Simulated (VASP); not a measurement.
Here is a VASP 6.6.1 calculation.

The input INCAR:

```
PREC = Accurate ; ENCUT = 520
EDIFF = 1E-8 ; ISMEAR = -1
SIGMA = 0.02 ; LREAL = F
LASPH = T ; NELM = 60
ALGO = Fast ; ISIF = 2
LWAVE = F ; LCHARG = F
GGA = PE ; LEFG = T
NBANDS = 45
```

KPOINTS

```
Automatic mesh
0
Gamma
  5 5 3
```

Contents of POSCAR:

```
H2SO4
1.0
    4.5122500000     -2.3866510000      0.0000000000
    4.5122500000      2.3866510000      0.0000000000
   -3.1709840000      0.0000000000      7.5827020000
H S O
4 2 8
Direct
    0.6078960000      0.4836910000      0.6048220000
    0.4836910000      0.6078960000      0.1048220000
    0.2809620000      0.1636580000      0.9171050000
    0.1636580000      0.2809620000      0.4171050000
    0.8981310000      0.0854110000      0.7470900000
    0.0854110000      0.8981310000      0.2470900000
    0.7291410000      0.3034000000      0.8884130000
    0.7347430000      0.2456540000      0.5781880000
    0.2456540000      0.7347430000      0.0781880000
    0.3034000000      0.7291410000      0.3884130000
    0.2486430000      0.0427320000      0.7973410000
    0.9430900000      0.7670050000      0.6804320000
    0.7670050000      0.9430900000      0.1804320000
    0.0427320000      0.2486430000      0.2973410000
```

Potentials or basis: VASP PAW PBE potentials, release 64 (H, S, O).

Command:

```console
$ cat potpaw_PBE.64/H/POTCAR potpaw_PBE.64/S/POTCAR potpaw_PBE.64/O/POTCAR > POTCAR
$ mpirun -np 1 vasp_std > vasp.out
```

(1) What does it give for the pressure?

(2) Predict the largest force.

## Answers

(1) 0.3 GPa.

(2) 0.371 eV/Å.

The VASP run behind this (14 atoms in its input) took 4.5 min (wall time) on one MPI rank of Intel Xeon Platinum 8375C (Ice Lake). The host was shared with other jobs.
